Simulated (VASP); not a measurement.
# WCl5 (P-6m2) in VASP: single point with PBE

Aim: the single point of WCl5 with PBE.

Program: VASP 6.6.1. These are calculated values, not measurements. Logs are shortened: lines on timing, memory, paths and dates and some standing lists are left out, and cuts for length are marked.

### Step 1. The cell of the first run

It takes space group P-6m2 (No. 187, hexagonal). Conventional cell: a = 2.972 Å, b = 2.972 Å, c = 18.316 Å, α = 90.00°, β = 90.00°, γ = 120.00°. Within 3.3 Å of W (site symmetry -6m2) lie 6 Cl at 2.53 Å and 6 W at 2.97 Å. Within 3.9 Å of Cl (site symmetry 3m) lie 9 Cl at 2.97 to 3.64 Å. Within 3.9 Å of Cl (site symmetry -6m2) lie 6 Cl at 2.97 Å. Cl (site symmetry 3m) has 3 W at 2.53 Å and 6 Cl at 2.97 Å within 3.3 Å.

The cell was generated, and may not be a known phase.

### Step 2. Single point, PBE

Contents of INCAR:

```
  PREC = Accurate
  ENCUT = 500
  EDIFF = 1E-6
  ISMEAR = 0
  SIGMA = 0.15
  LREAL = False
  LASPH = True
  NELM = 120
  ALGO = Normal
  ISIF = 2
  LWAVE = False
  LCHARG = True
  GGA = PE
  LELF = True
  LVHAR = True
  NBANDS = 34
  GGA_COMPAT = False
```

Contents of KPOINTS:

```
Automatic mesh
0
Gamma
  4 4 1
```

Contents of POSCAR:

```
WCl5
1.0
    2.9720640469     -0.0000000023      0.0000000000
   -1.4860320215      2.5738829675      0.0000000000
    0.0000000000      0.0000000000     18.3163552821
W Cl
1 5
Direct
    0.6666666667      0.3333333333      0.5000000000
    0.6666666667      0.3333333333      0.7763929272
    0.0000000000      0.0000000000      0.0000000000
    0.6666666667      0.3333333333      0.2236070728
    0.0000000000      0.0000000000      0.3986010811
    0.0000000000      0.0000000000      0.6013989189
```

Potentials or basis: VASP PAW PBE potentials, release 64 (W_sv, Cl).

On the command line:

```sh
cat potpaw_PBE.64/W_sv/POTCAR potpaw_PBE.64/Cl/POTCAR > POTCAR
mpirun -np 1 vasp_std > vasp.out
```

OUTCAR:

```text
PREC = Accurate
   ENCUT = 500
   EDIFF = 1E-6
   ISMEAR = 0
   LREAL = False
   LASPH = True
   NELM = 120
   ISIF = 2
   GGA = PE

 ion  position               nearest neighbor table
   1  0.667  0.333  0.500-   5 2.53   6 2.53   5 2.53   6 2.53   5 2.53   6 2.53
   2  0.667  0.333  0.776-
   3  0.000  0.000  0.000-
   4  0.667  0.333  0.224-
   5  0.000  0.000  0.399-   1 2.53   1 2.53   1 2.53
   6  0.000  0.000  0.601-   1 2.53   1 2.53   1 2.53

  LATTYP: Found a hexagonal cell.
 ALAT       =     2.9720640469
 C/A-ratio  =     6.1628400307

  Lattice vectors:

 A1 = (   2.9720640469,  -0.0000000023,   0.0000000000)
 A2 = (  -1.4860320215,   2.5738829675,   0.0000000000)
 A3 = (   0.0000000000,   0.0000000000,  18.3163552821)

Analysis of symmetry for initial positions (statically):
=====================================================================
 Subroutine PRICEL returns:
 Original cell was already a primitive cell.

 Routine SETGRP: Setting up the symmetry group for a
 hexagonal supercell.

 Subroutine GETGRP returns: Found 12 space group operations
 (whereof 12 operations were pure point group operations)
 out of a pool of 24 trial point group operations.

The static configuration has the point symmetry D_3h.

Analysis of symmetry for dynamics (positions and initial velocities):
=====================================================================
 Subroutine PRICEL returns:
 Original cell was already a primitive cell.

 Routine SETGRP: Setting up the symmetry group for a
 hexagonal supercell.

 Subroutine GETGRP returns: Found 12 space group operations
 (whereof 12 operations were pure point group operations)
 out of a pool of 24 trial point group operations.

The dynamic configuration has the point symmetry D_3h.

 Subroutine INISYM returns: Found 12 space group operations
 (whereof 12 operations are pure point group operations),
 and found     1 'primitive' translations

----------------------------------------------------------------------------------------

                                     Primitive cell

  volume of cell :     140.1154

  direct lattice vectors                    reciprocal lattice vectors
     2.972064047 -0.000000002  0.000000000     0.336466504  0.194259026  0.000000000
    -1.486032022  2.573882967  0.000000000     0.000000000  0.388518053  0.000000000
     0.000000000  0.000000000 18.316355282     0.000000000  0.000000000  0.054596015

  length of vectors
     2.972064047  2.972064047 18.316355282     0.388518054  0.388518053  0.054596015

  position of ions in fractional coordinates (direct lattice)
     0.666666667  0.333333333  0.500000000
     0.666666667  0.333333333  0.776392927
     0.000000000  0.000000000  0.000000000
     0.666666667  0.333333333  0.223607073
     0.000000000  0.000000000  0.398601081
     0.000000000  0.000000000  0.601398919

  ion indices of the primitive-cell ions
   primitive index   ion index
                 1           1
                 2           2
                 3           3
                 4           4
                 5           5
                 6           6

----------------------------------------------------------------------------------------

 KPOINTS: Automatic mesh

Automatic generation of k-mesh.
 Grid dimensions read from file:
 generate k-points for:    4    4    1

 Generating k-lattice:

  Cartesian coordinates                     Fractional coordinates (reciprocal lattice)
     0.084116626  0.048564757  0.000000000     0.250000000 -0.000000000  0.000000000
     0.000000000  0.097129513  0.000000000     0.000000000  0.250000000  0.000000000
     0.000000000  0.000000000  0.054596015     0.000000000  0.000000000  1.000000000

  Length of vectors
     0.097129513  0.097129513  0.054596015

  Shift w.r.t. Gamma in fractional coordinates (k-lattice)
     0.000000000  0.000000000  0.000000000

 Subroutine IBZKPT returns following result:
 ===========================================

 Found      4 irreducible k-points:

 Following reciprocal coordinates:
            Coordinates               Weight
  0.000000  0.000000  0.000000      1.000000
  0.250000 -0.000000  0.000000      6.000000
  0.500000 -0.000000  0.000000      3.000000
  0.250000  0.250000  0.000000      6.000000
   k-points           NKPTS =      4   k-points in BZ     NKDIM =      4   number of bands    NBANDS=     34
   number of dos      NEDOS =    301   number of ions     NIONS =      6
   total plane-waves  NPLWV =  80640
   dimension x,y,z NGX =    24 NGY =   24 NGZ =  140
   dimension x,y,z NGXF=    48 NGYF=   48 NGZF=  280
   ions per type =               1   5
   NGX,Y,Z   is equivalent  to a cutoff of  13.42, 13.42, 12.71 a.u.
   NGXF,Y,Z  is equivalent  to a cutoff of  26.85, 26.85, 25.41 a.u.
 SYSTEM =  unknown system
   PREC   = accura    normal or accurate (medium, high low for compatibility)
   ISTART =      0    job   : 0-new  1-cont  2-samecut
   ICHARG =      2    charge: 1-file 2-atom 10-const
   ISPIN  =      1    spin polarized calculation?
   LNONCOLLINEAR =      F non collinear calculations
   LSORBIT =      F    spin-orbit coupling
   LASPH  =      T    aspherical Exc in radial PAW
   ENCUT  =  500.0 eV  36.75 Ry    6.06 a.u.   5.42  5.42 33.39*2*pi/ulx,y,z
   NELM   =    120;   NELMIN=  2; NELMDL= -5     # of ELM steps
   EDIFF  = 0.1E-05   stopping-criterion for ELM
   LREAL  =      F    real-space projection
   EDIFFG = 0.1E-04   stopping-criterion for IOM
   NSW    =      0    number of steps for IOM
   IBRION =     -1    ionic relax: 0-MD 1-quasi-New 2-CG
   NFREE  =      0    steps in history (QN), initial steepest desc. (CG)
   ISIF   =      2    stress and relaxation
   ISYM   =      2    0-nonsym 1-usesym 2-fastsym
   POTIM  = 0.5000    time-step for ionic-motion
   TEBEG  =    0.0;   TEEND  =   0.0 temperature during run
   PSTRESS=    0.0 pullay stress
   NELECT =      49.0000    total number of electrons
   NUPDOWN=      -1.0000    fix difference up-down
   EMIN   =  10.00;   EMAX   =-10.00  energy-range for DOS
   EFERMI =   0.00;   METHOD = LEGACY
   ISMEAR =     0;   SIGMA  =   0.15  broadening in eV -4-tet -1-fermi 0-gaus
   EFERMI_NEDOS =   21; number of points for ismear=-14 and -15
   IALGO  =     38    algorithm
   IMIX   =      4    mixing-type and parameters
     AMIX     =   0.40;   BMIX     =  1.00
     AMIX_MAG =   1.60;   BMIX_MAG =  1.00
  volume/ion in A,a.u.               =      23.35       157.59
  Fermi-wavevector in a.u.,A,eV,Ry     =   1.153395  2.179601 18.100113  1.330321
  Thomas-Fermi vector in A             =   2.290040
   LORBIT       =      0    0 simple, 1 ext, 2 COOP (PROOUT), +10 PAW based schemes
   GGA     = PE    functional components
   LHFCALC =     F    Hartree Fock is set to
   AEXX    =    0.0000 exact exchange contribution
   IVDW    =     0    specifies the selected vdW correction
   LEPSILON=     F    determine dielectric tensor
   LRPA    =     F    only Hartree local field effects (RPA)
 non-spin polarized calculation
 Gauss-broadening in eV      SIGMA  =   0.15
  energy-cutoff  :      500.00
  volume of cell :      140.12
 maximum number of plane-waves:      3643
 NGX is ok and might be reduce to    24
   NGX = 11   NGY = 11   NGZ = 67

 number of electron      49.0000004 magnetization

 Free energy of the ion-electron system (eV)
  ---------------------------------------------------
  ext. energy  EPLUGINS =         0.00000000
  ---------------------------------------------------
  free energy    TOTEN  =       -20.65524085 eV

  energy without entropy =      -20.61126624  energy(sigma->0) =      -20.63325354

 E-fermi :   2.6934     XC(G=0):  -9.0304

 val. band max:        2.4248002529   @ k =   0.2500   0.2500   0.0000
 cond. band min:       2.7972794857   @ k =   0.2500  -0.0000   0.0000
 fundamental gap:      0.3724792327
 Fermi energy:         2.6933961247

 k-point     1 :       0.0000    0.0000    0.0000
  band No.  band energies     occupation
      1     -72.6393      2.00000
      2     -37.1954      2.00000
      3     -36.3961      2.00000
      4     -36.3961      2.00000
      5     -16.3643      2.00000
      6     -15.7618      2.00000
[... 26 lines left out ...]
     33      10.1300      0.00000
     34      10.9556      0.00000

 k-point     2 :       0.2500   -0.0000    0.0000
  band No.  band energies     occupation
      1     -72.6190      2.00000
      2     -37.1428      2.00000
      3     -36.7030      2.00000
      4     -36.4679      2.00000
      5     -15.5359      2.00000
      6     -15.2258      2.00000
[... 26 lines left out ...]
     33      11.0946      0.00000
     34      11.2207      0.00000

 k-point     3 :       0.5000   -0.0000    0.0000
  band No.  band energies     occupation
      1     -72.5986      2.00000
      2     -37.0898      2.00000
      3     -36.9969      2.00000
      4     -36.5387      2.00000
      5     -14.5508      2.00000
      6     -14.4649      2.00000
[... 26 lines left out ...]
     33       9.9594      0.00000
     34      10.5928      0.00000

 k-point     4 :       0.2500    0.2500    0.0000
  band No.  band energies     occupation
      1     -72.5986      2.00000
      2     -37.0899      2.00000
      3     -36.8856      2.00000
      4     -36.6563      2.00000
      5     -14.5531      2.00000
      6     -14.4957      2.00000
[... 26 lines left out ...]
     33      11.2056      0.00000
     34      11.6400      0.00000

------------------------ aborting loop because EDIFF is reached ----------------------------------------

  FORCE on cell =-STRESS in cart. coord.  units (eV):
  Direction    XX          YY          ZZ          XY          YZ          ZX
  --------------------------------------------------------------------------------------
  -------------------------------------------------------------------------------------
  Total       -0.0037093     -0.0037093     -0.1201491      0.0000000     -0.0000000     -0.0000000
  in kB       -0.0424147     -0.0424147     -1.3738678      0.0000000     -0.0000000     -0.0000000
  external PRESSURE =      -0.4862324 kB  Pullay stress =       0.0000000 kB

 VOLUME and BASIS-vectors are now :
 -----------------------------------------------------------------------------
  energy-cutoff  :      500.00
  volume of cell :      140.12
      direct lattice vectors                 reciprocal lattice vectors
     2.972064047 -0.000000002  0.000000000     0.336466504  0.194259026  0.000000000
    -1.486032022  2.573882967  0.000000000     0.000000000  0.388518053  0.000000000
     0.000000000  0.000000000 18.316355282     0.000000000  0.000000000  0.054596015

 POSITION                                       TOTAL-FORCE (eV/Angst)
 -----------------------------------------------------------------------------------
      1.48603      0.85796      9.15818         0.000000      0.000000      0.000000
      1.48603      0.85796     14.22069        -0.000000     -0.000000     -0.011017
      0.00000      0.00000      0.00000        -0.000000      0.000000      0.000000
      1.48603      0.85796      4.09567        -0.000000     -0.000000      0.011017
      0.00000      0.00000      7.30092         0.000000      0.000000      0.018247
      0.00000      0.00000     11.01544        -0.000000     -0.000000     -0.018247
 -----------------------------------------------------------------------------------
    total drift:                               -0.000000      0.000000      0.000000

  FREE ENERGIE OF THE ION-ELECTRON SYSTEM (eV)
  ---------------------------------------------------
  free  energy   TOTEN  =       -20.6552408458 eV

  energy  without entropy=      -20.6112662371  energy(sigma->0) =      -20.63325354
```

Run time: 41 s. Hardware: 1 thread of Intel Xeon 8481C, shared host; peak memory 0.26 GiB.

What came out:

```yaml
Free_energy: -20.6552 eV
Pressure: 0.0 GPa
Largest_force: 0.018 eV/Å
Band_gap_on_the_k_mesh: zero (an odd number of electrons rules out a gap without spin polarisation)
```

Forces on the atoms (eV/Å):
```
W    0.000  0.000  0.000
Cl   0.000  0.000 -0.011
Cl   0.000  0.000  0.000
Cl   0.000  0.000  0.011
Cl   0.000  0.000  0.018
Cl   0.000  0.000 -0.018
```

Caveat: the k points lie up to 0.61 Å⁻¹ apart, too coarse for converged energies and pressures of a metal; spin-orbit coupling is left out, which moves the levels of the heavy elements; this functional lacks dispersion, which binds layers or chains, so the pressure and a relaxed spacing across them are unreliable; an odd number of electrons without spin polarisation forces a metal; a magnetic or distorted state may lie lower.

The gap in the log of VASP goes by the Fermi energy; the results here count the filled bands.